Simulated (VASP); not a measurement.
# W2O5 (Pbam) in VASP: single point with r2SCAN

Aim: the single point of W2O5 with r2SCAN.

Program: VASP 6.6.1. These are calculated values, not measurements. Logs are shortened: lines on timing, memory, paths and dates and some standing lists are left out, and cuts for length are marked.

## 1. The cell of the first run

Symmetry: Pbam, No. 55, orthorhombic system. The conventional cell has a = 5.552 Å, b = 11.728 Å, c = 3.573 Å, α = 90.00°, β = 90.00°, γ = 90.00°. Within 2.4 Å of W (site symmetry m) lie 5 O at 1.78 to 2.02 Å. O (site symmetry m) has 2 W at 1.89 Å within 2.5 Å. O (site symmetry m) has 2 W at 1.78 to 2.02 Å within 2.4 Å. Within 2.5 Å of O (site symmetry 2/m) lie 2 W at 1.88 Å.

## 2. Single point, r2SCAN

File POSCAR:

```
W2O5
1.0
    5.5520617253      0.0000000000      0.0000000000
    0.0000000000     11.7284349681      0.0000000000
    0.0000000000      0.0000000000      3.5734239586
W O
4 10
Direct
    0.1628494345      0.3599255438     -0.0000484296
    0.8371505655      0.6400744562     -0.0000484296
    0.6628494345      0.1400744562     -0.0000484296
    0.3371505655      0.8599255438     -0.0000484296
    0.2633867736      0.3846242173      0.4999494668
    0.7366132264      0.6153757827      0.4999494668
    0.7633867736      0.1153757827      0.4999494668
    0.2366132264      0.8846242173      0.4999494668
    0.4094755052      0.2332072700      0.9999762338
    0.5905244948      0.7667927300      0.9999762338
   -0.0905244948      0.2667927300      0.9999762338
    1.0905244948      0.7332072700      0.9999762338
    0.0000000000      0.5000000000     -0.0000735421
    0.5000000000      0.0000000000     -0.0000735421
```

File INCAR.step1:

```
ALGO = Normal ; EDIFF = 1E-4
ENCUT = 520 ; GGA = PE
ISMEAR = 0 ; LASPH = True
LCHARG = False ; LREAL = False
LWAVE = True ; NBANDS = 71
NELM = 100 ; PREC = Accurate
SIGMA = 0.1
```

File INCAR.step2:

```
ALGO = Normal ; EDIFF = 1E-6
ENCUT = 520 ; ISIF = 2
ISMEAR = 0 ; ISTART = 1
LASPH = True ; LCHARG = True
LELF = True ; LMIXTAU = True
LREAL = False ; LVHAR = True
LWAVE = False ; METAGGA = R2SCAN
NBANDS = 71 ; NELM = 100
PREC = Accurate ; SIGMA = 0.1
```

File KPOINTS:

```
k-points
0
Gamma
  4 2 6
```

Potentials or basis: VASP PAW PBE potentials, release 64 (W_sv, O).

On the command line:

```console
cat potpaw_PBE.64/W_sv/POTCAR potpaw_PBE.64/O/POTCAR > POTCAR
cp INCAR.step1 INCAR
mpirun -np 1 vasp_std > vasp.out
cp INCAR.step2 INCAR
mpirun -np 1 vasp_std > vasp.out
```

OUTCAR:

```text
EDIFF = 1E-6
   ENCUT = 520
   ISIF = 2
   ISMEAR = 0
   ISTART = 1
   LASPH = True
   LREAL = False
   METAGGA = R2SCAN
   NELM = 100
   PREC = Accurate

 ion  position               nearest neighbor table
   1  0.163  0.360  1.000-  11 1.78  13 1.88   5 1.89   5 1.89   9 2.02
   2  0.837  0.640  1.000-  12 1.78  13 1.88   6 1.89   6 1.89  10 2.02
   3  0.663  0.140  1.000-   9 1.78  14 1.88   7 1.89   7 1.89  11 2.02
   4  0.337  0.860  1.000-  10 1.78  14 1.88   8 1.89   8 1.89  12 2.02
   5  0.263  0.385  0.500-   1 1.89   1 1.89
   6  0.737  0.615  0.500-   2 1.89   2 1.89
   7  0.763  0.115  0.500-   3 1.89   3 1.89
   8  0.237  0.885  0.500-   4 1.89   4 1.89
   9  0.409  0.233  1.000-   3 1.78   1 2.02
  10  0.591  0.767  1.000-   4 1.78   2 2.02
  11  0.909  0.267  1.000-   1 1.78   3 2.02
  12  0.091  0.733  1.000-   2 1.78   4 2.02
  13  0.000  0.500  1.000-   1 1.88   2 1.88
  14  0.500  0.000  1.000-   3 1.88   4 1.88

  LATTYP: Found a simple orthorhombic cell.
 ALAT       =     3.5734239586
 B/A-ratio  =     1.5537092127
 C/A-ratio  =     3.2821280385

  Lattice vectors:

 A1 = (   0.0000000000,   0.0000000000,   3.5734239586)
 A2 = (   5.5520617253,   0.0000000000,   0.0000000000)
 A3 = (   0.0000000000,  11.7284349681,   0.0000000000)

Analysis of symmetry for initial positions (statically):
=====================================================================
 Subroutine PRICEL returns:
 Original cell was already a primitive cell.

 Routine SETGRP: Setting up the symmetry group for a
 simple orthorhombic supercell.

 Subroutine GETGRP returns: Found  4 space group operations
 (whereof  2 operations were pure point group operations)
 out of a pool of  8 trial point group operations.

The static configuration has the point symmetry C_2 .
 The point group associated with its full space group is C_2v.

Analysis of symmetry for dynamics (positions and initial velocities):
=====================================================================
 Subroutine PRICEL returns:
 Original cell was already a primitive cell.

 Routine SETGRP: Setting up the symmetry group for a
 simple orthorhombic supercell.

 Subroutine GETGRP returns: Found  4 space group operations
 (whereof  2 operations were pure point group operations)
 out of a pool of  8 trial point group operations.

The dynamic configuration has the point symmetry C_2 .
 The point group associated with its full space group is C_2v.

 Subroutine INISYM returns: Found  4 space group operations
 (whereof  2 operations are pure point group operations),
 and found     1 'primitive' translations

----------------------------------------------------------------------------------------

                                     Primitive cell

  volume of cell :     232.6906

  direct lattice vectors                    reciprocal lattice vectors
     5.552061725  0.000000000  0.000000000     0.180113271  0.000000000  0.000000000
     0.000000000 11.728434968  0.000000000     0.000000000  0.085262868  0.000000000
     0.000000000  0.000000000  3.573423959     0.000000000  0.000000000  0.279843649

  length of vectors
     5.552061725 11.728434968  3.573423959     0.180113271  0.085262868  0.279843649

  position of ions in fractional coordinates (direct lattice)
     0.162849435  0.359925544  0.999951570
     0.837150565  0.640074456  0.999951570
     0.662849435  0.140074456  0.999951570
     0.337150565  0.859925544  0.999951570
     0.263386774  0.384624217  0.499949467
     0.736613226  0.615375783  0.499949467
     0.763386774  0.115375783  0.499949467
     0.236613226  0.884624217  0.499949467
     0.409475505  0.233207270  0.999976234
     0.590524495  0.766792730  0.999976234
     0.909475505  0.266792730  0.999976234
     0.090524495  0.733207270  0.999976234
     0.000000000  0.500000000  0.999926458
     0.500000000  0.000000000  0.999926458

  ion indices of the primitive-cell ions
   primitive index   ion index
                 1           1
                 2           2
                 3           3
                 4           4
                 5           5
                 6           6
                 7           7
                 8           8
                 9           9
                10          10
                11          11
                12          12
                13          13
                14          14

----------------------------------------------------------------------------------------

 KPOINTS: k-points

Automatic generation of k-mesh.
 Grid dimensions read from file:
 generate k-points for:    4    2    6

 Generating k-lattice:

  Cartesian coordinates                     Fractional coordinates (reciprocal lattice)
     0.045028318  0.000000000  0.000000000     0.250000000  0.000000000  0.000000000
     0.000000000  0.042631434  0.000000000     0.000000000  0.500000000  0.000000000
     0.000000000  0.000000000  0.046640608     0.000000000  0.000000000  0.166666667

  Length of vectors
     0.045028318  0.042631434  0.046640608

  Shift w.r.t. Gamma in fractional coordinates (k-lattice)
     0.000000000  0.000000000  0.000000000

 Subroutine IBZKPT returns following result:
 ===========================================

 Found     24 irreducible k-points:

 Following reciprocal coordinates:
            Coordinates               Weight
  0.000000  0.000000  0.000000      1.000000
  0.250000  0.000000  0.000000      2.000000
  0.500000  0.000000  0.000000      1.000000
  0.000000  0.500000  0.000000      1.000000
  0.250000  0.500000  0.000000      2.000000
  0.500000  0.500000  0.000000      1.000000
[... 16 lines left out ...]
  0.250000  0.500000  0.500000      2.000000
  0.500000  0.500000  0.500000      1.000000
   k-points           NKPTS =     24   k-points in BZ     NKDIM =     24   number of bands    NBANDS=     71
   number of dos      NEDOS =    301   number of ions     NIONS =     14
   total plane-waves  NPLWV = 105840
   dimension x,y,z NGX =    42 NGY =   90 NGZ =   28
   dimension x,y,z NGXF=    84 NGYF=  180 NGZF=   56
   ions per type =               4  10
   NGX,Y,Z   is equivalent  to a cutoff of  12.58, 12.76, 13.03 a.u.
   NGXF,Y,Z  is equivalent  to a cutoff of  25.15, 25.51, 26.05 a.u.
 SYSTEM =  unknown system
   PREC   = accura    normal or accurate (medium, high low for compatibility)
   ISTART =      1    job   : 0-new  1-cont  2-samecut
   ICHARG =      0    charge: 1-file 2-atom 10-const
   ISPIN  =      1    spin polarized calculation?
   LNONCOLLINEAR =      F non collinear calculations
   LSORBIT =      F    spin-orbit coupling
   LASPH  =      T    aspherical Exc in radial PAW
   ENCUT  =  520.0 eV  38.22 Ry    6.18 a.u.  10.32 21.81  6.64*2*pi/ulx,y,z
   NELM   =    100;   NELMIN=  2; NELMDL=  0     # of ELM steps
   EDIFF  = 0.1E-05   stopping-criterion for ELM
   LREAL  =      F    real-space projection
   EDIFFG = 0.1E-04   stopping-criterion for IOM
   NSW    =      0    number of steps for IOM
   IBRION =     -1    ionic relax: 0-MD 1-quasi-New 2-CG
   NFREE  =      0    steps in history (QN), initial steepest desc. (CG)
   ISIF   =      2    stress and relaxation
   ISYM   =      2    0-nonsym 1-usesym 2-fastsym
   POTIM  = 0.5000    time-step for ionic-motion
   TEBEG  =    0.0;   TEEND  =   0.0 temperature during run
   PSTRESS=    0.0 pullay stress
   NELECT =     116.0000    total number of electrons
   NUPDOWN=      -1.0000    fix difference up-down
   EMIN   =  10.00;   EMAX   =-10.00  energy-range for DOS
   EFERMI =   0.00;   METHOD = LEGACY
   ISMEAR =     0;   SIGMA  =   0.10  broadening in eV -4-tet -1-fermi 0-gaus
   EFERMI_NEDOS =   21; number of points for ismear=-14 and -15
   IALGO  =     38    algorithm
   IMIX   =      4    mixing-type and parameters
     AMIX     =   0.40;   BMIX     =  1.00
     AMIX_MAG =   1.60;   BMIX_MAG =  1.00
  volume/ion in A,a.u.               =      16.62       112.16
  Fermi-wavevector in a.u.,A,eV,Ry     =   1.298079  2.453014 22.925948  1.685010
  Thomas-Fermi vector in A             =   2.429431
   LORBIT       =      0    0 simple, 1 ext, 2 COOP (PROOUT), +10 PAW based schemes
   METAGGA = R2SCAN    functional components
   LHFCALC =     F    Hartree Fock is set to
   AEXX    =    0.0000 exact exchange contribution
   IVDW    =     0    specifies the selected vdW correction
   LEPSILON=     F    determine dielectric tensor
   LRPA    =     F    only Hartree local field effects (RPA)
 non-spin polarized calculation
 Gauss-broadening in eV      SIGMA  =   0.10
  energy-cutoff  :      520.00
  volume of cell :      232.69
 maximum number of plane-waves:      6296
 NGX is ok and might be reduce to    42
   NGX = 21   NGY = 43   NGZ = 13

 number of electron     116.0000028 magnetization

 Free energy of the ion-electron system (eV)
  ---------------------------------------------------
  ext. energy  EPLUGINS =         0.00000000
  ---------------------------------------------------
  free energy    TOTEN  =      -292.93938339 eV

  energy without entropy =     -292.92363672  energy(sigma->0) =     -292.93151005

 E-fermi :   3.7548     XC(G=0):  -9.4704

 val. band max:        3.7032028079   @ k =   0.0000   0.0000   0.3333
 cond. band min:       3.7638552705   @ k =   0.2500   0.5000   0.1667
 fundamental gap:      0.0606524626
 Fermi energy:         3.7548165985

 k-point     1 :       0.0000    0.0000    0.0000
  band No.  band energies     occupation
      1     -74.8858      2.00000
      2     -74.8852      2.00000
      3     -74.8849      2.00000
      4     -74.8843      2.00000
      5     -38.8021      2.00000
      6     -38.8008      2.00000
[... 62 lines left out ...]
     69       7.1429      0.00000
     70       7.1867      0.00000

 k-point     2 :       0.2500    0.0000    0.0000
  band No.  band energies     occupation
      1     -74.8856      2.00000
      2     -74.8851      2.00000
      3     -74.8850      2.00000
      4     -74.8844      2.00000
      5     -38.8007      2.00000
      6     -38.7992      2.00000
[... 62 lines left out ...]
     69       7.1189      0.00000
     70       7.1381      0.00000

 k-point     3 :       0.5000    0.0000    0.0000
  band No.  band energies     occupation
      1     -74.8853      2.00000
      2     -74.8853      2.00000
      3     -74.8848      2.00000
      4     -74.8848      2.00000
      5     -38.7968      2.00000
      6     -38.7968      2.00000
[... 1522 lines left out ...]
     69       6.3564      0.00000
     70       6.3571      0.00000

 k-point    24 :       0.5000    0.5000    0.5000
  band No.  band energies     occupation
      1     -74.8829      2.00000
      2     -74.8829      2.00000
      3     -74.8824      2.00000
      4     -74.8824      2.00000
      5     -38.7853      2.00000
      6     -38.7853      2.00000
[... 62 lines left out ...]
     69       6.0790      0.00000
     70       6.0790      0.00000
 [bands above 70 left out]

------------------------ aborting loop because EDIFF is reached ----------------------------------------

  FORCE on cell =-STRESS in cart. coord.  units (eV):
  Direction    XX          YY          ZZ          XY          YZ          ZX
  --------------------------------------------------------------------------------------
  -------------------------------------------------------------------------------------
  Total        2.9936323      3.6415842      3.4425373      0.0000000      0.0000000      0.0000000
  in kB       20.6124749     25.0739090     23.7033835      0.0000000      0.0000000      0.0000000
  external PRESSURE =      23.1299225 kB  Pullay stress =       0.0000000 kB

 VOLUME and BASIS-vectors are now :
 -----------------------------------------------------------------------------
  energy-cutoff  :      520.00
  volume of cell :      232.69
      direct lattice vectors                 reciprocal lattice vectors
     5.552061725  0.000000000  0.000000000     0.180113271  0.000000000  0.000000000
     0.000000000 11.728434968  0.000000000     0.000000000  0.085262868  0.000000000
     0.000000000  0.000000000  3.573423959     0.000000000  0.000000000  0.279843649

 POSITION                                       TOTAL-FORCE (eV/Angst)
 -----------------------------------------------------------------------------------
      0.90415      4.22136      3.57325         0.310366      0.100213     -0.000093
      4.64791      7.50707      3.57325        -0.310366     -0.100213     -0.000093
      3.68018      1.64285      3.57325         0.310366     -0.100213     -0.000093
      1.87188     10.08558      3.57325        -0.310366      0.100213     -0.000093
      1.46234      4.51104      1.78653         0.126551      0.055317      0.000154
      4.08972      7.21739      1.78653        -0.126551     -0.055317      0.000154
      4.23837      1.35318      1.78653         0.126551     -0.055317      0.000154
      1.31369     10.37526      1.78653        -0.126551      0.055317      0.000154
      2.27343      2.73516      3.57334        -0.309365      0.228484     -0.000376
      3.27863      8.99328      3.57334         0.309365     -0.228484     -0.000376
      5.04946      3.12906      3.57334        -0.309365     -0.228484     -0.000376
      0.50260      8.59937      3.57334         0.309365      0.228484     -0.000376
      0.00000      5.86422      3.57316         0.000000      0.000000      0.000631
      2.77603      0.00000      3.57316         0.000000      0.000000      0.000631
 -----------------------------------------------------------------------------------
    total drift:                                0.000000     -0.000000      0.000063

  FREE ENERGIE OF THE ION-ELECTRON SYSTEM (eV)
  ---------------------------------------------------
  free  energy   TOTEN  =      -292.9393833860 eV

  energy  without entropy=     -292.9236367211  energy(sigma->0) =     -292.93151005
```

It took 33 min on 1 thread of Oxide Virtual Turin-like, shared host; peak memory 0.49 GiB.

Results:

```
Free energy            : -292.9394 eV
Pressure               : 2.3 GPa
Largest force          : 0.385 eV/Å
Band gap on the k mesh : zero (bands 58 and 59 overlap by 1.06 eV)
```

Forces on the atoms (eV/Å):
```
W    0.310  0.100  0.000
W   -0.310 -0.100  0.000
W    0.310 -0.100  0.000
W   -0.310  0.100  0.000
O    0.127  0.055  0.000
O   -0.127 -0.055  0.000
O    0.127 -0.055  0.000
O   -0.127  0.055  0.000
O   -0.309  0.228  0.000
O    0.309 -0.228  0.000
O   -0.309 -0.228  0.000
O    0.309  0.228  0.000
O    0.000  0.000  0.001
O    0.000  0.000  0.001
```

Stress tensor (GPa, compression positive):
```
2.06 0.00 0.00
0.00 2.51 0.00
0.00 0.00 2.37
```

Levels at points of the mesh, in eV from the Fermi level:
| k point | band 56 | band 57 | band 58 | band 59 | band 60 | band 61 |
| --- | --- | --- | --- | --- | --- | --- |
| (0.00, 0.00, 0.00) | -4.10 | -1.08 | -0.86 | -0.69 | 0.51 | 0.56 |
| (0.50, 0.00, 0.00) | -4.46 | -0.86 | -0.86 | 0.57 | 0.57 | 0.87 |
| (0.00, 0.50, 0.00) | -4.25 | -0.92 | -0.92 | -0.30 | -0.30 | 0.86 |
| (0.50, 0.50, 0.00) | -4.43 | -0.86 | -0.86 | 0.57 | 0.57 | 0.87 |
| (0.00, 0.00, 0.50) | -3.70 | -1.18 | 0.11 | 0.43 | 0.60 | 0.83 |
| (0.50, 0.00, 0.50) | -3.76 | 0.33 | 0.33 | 0.77 | 0.77 | 0.87 |
| (0.00, 0.50, 0.50) | -3.75 | -0.63 | -0.63 | 0.67 | 0.67 | 0.89 |
| (0.50, 0.50, 0.50) | -3.75 | 0.37 | 0.37 | 0.75 | 0.75 | 0.90 |

Caveat: the PAW data sets were made with another functional, which shifts forces and pressure a little; spin-orbit coupling is left out, which moves the levels of the heavy elements.

The gap in the log of VASP goes by the Fermi energy; the results here count the filled bands.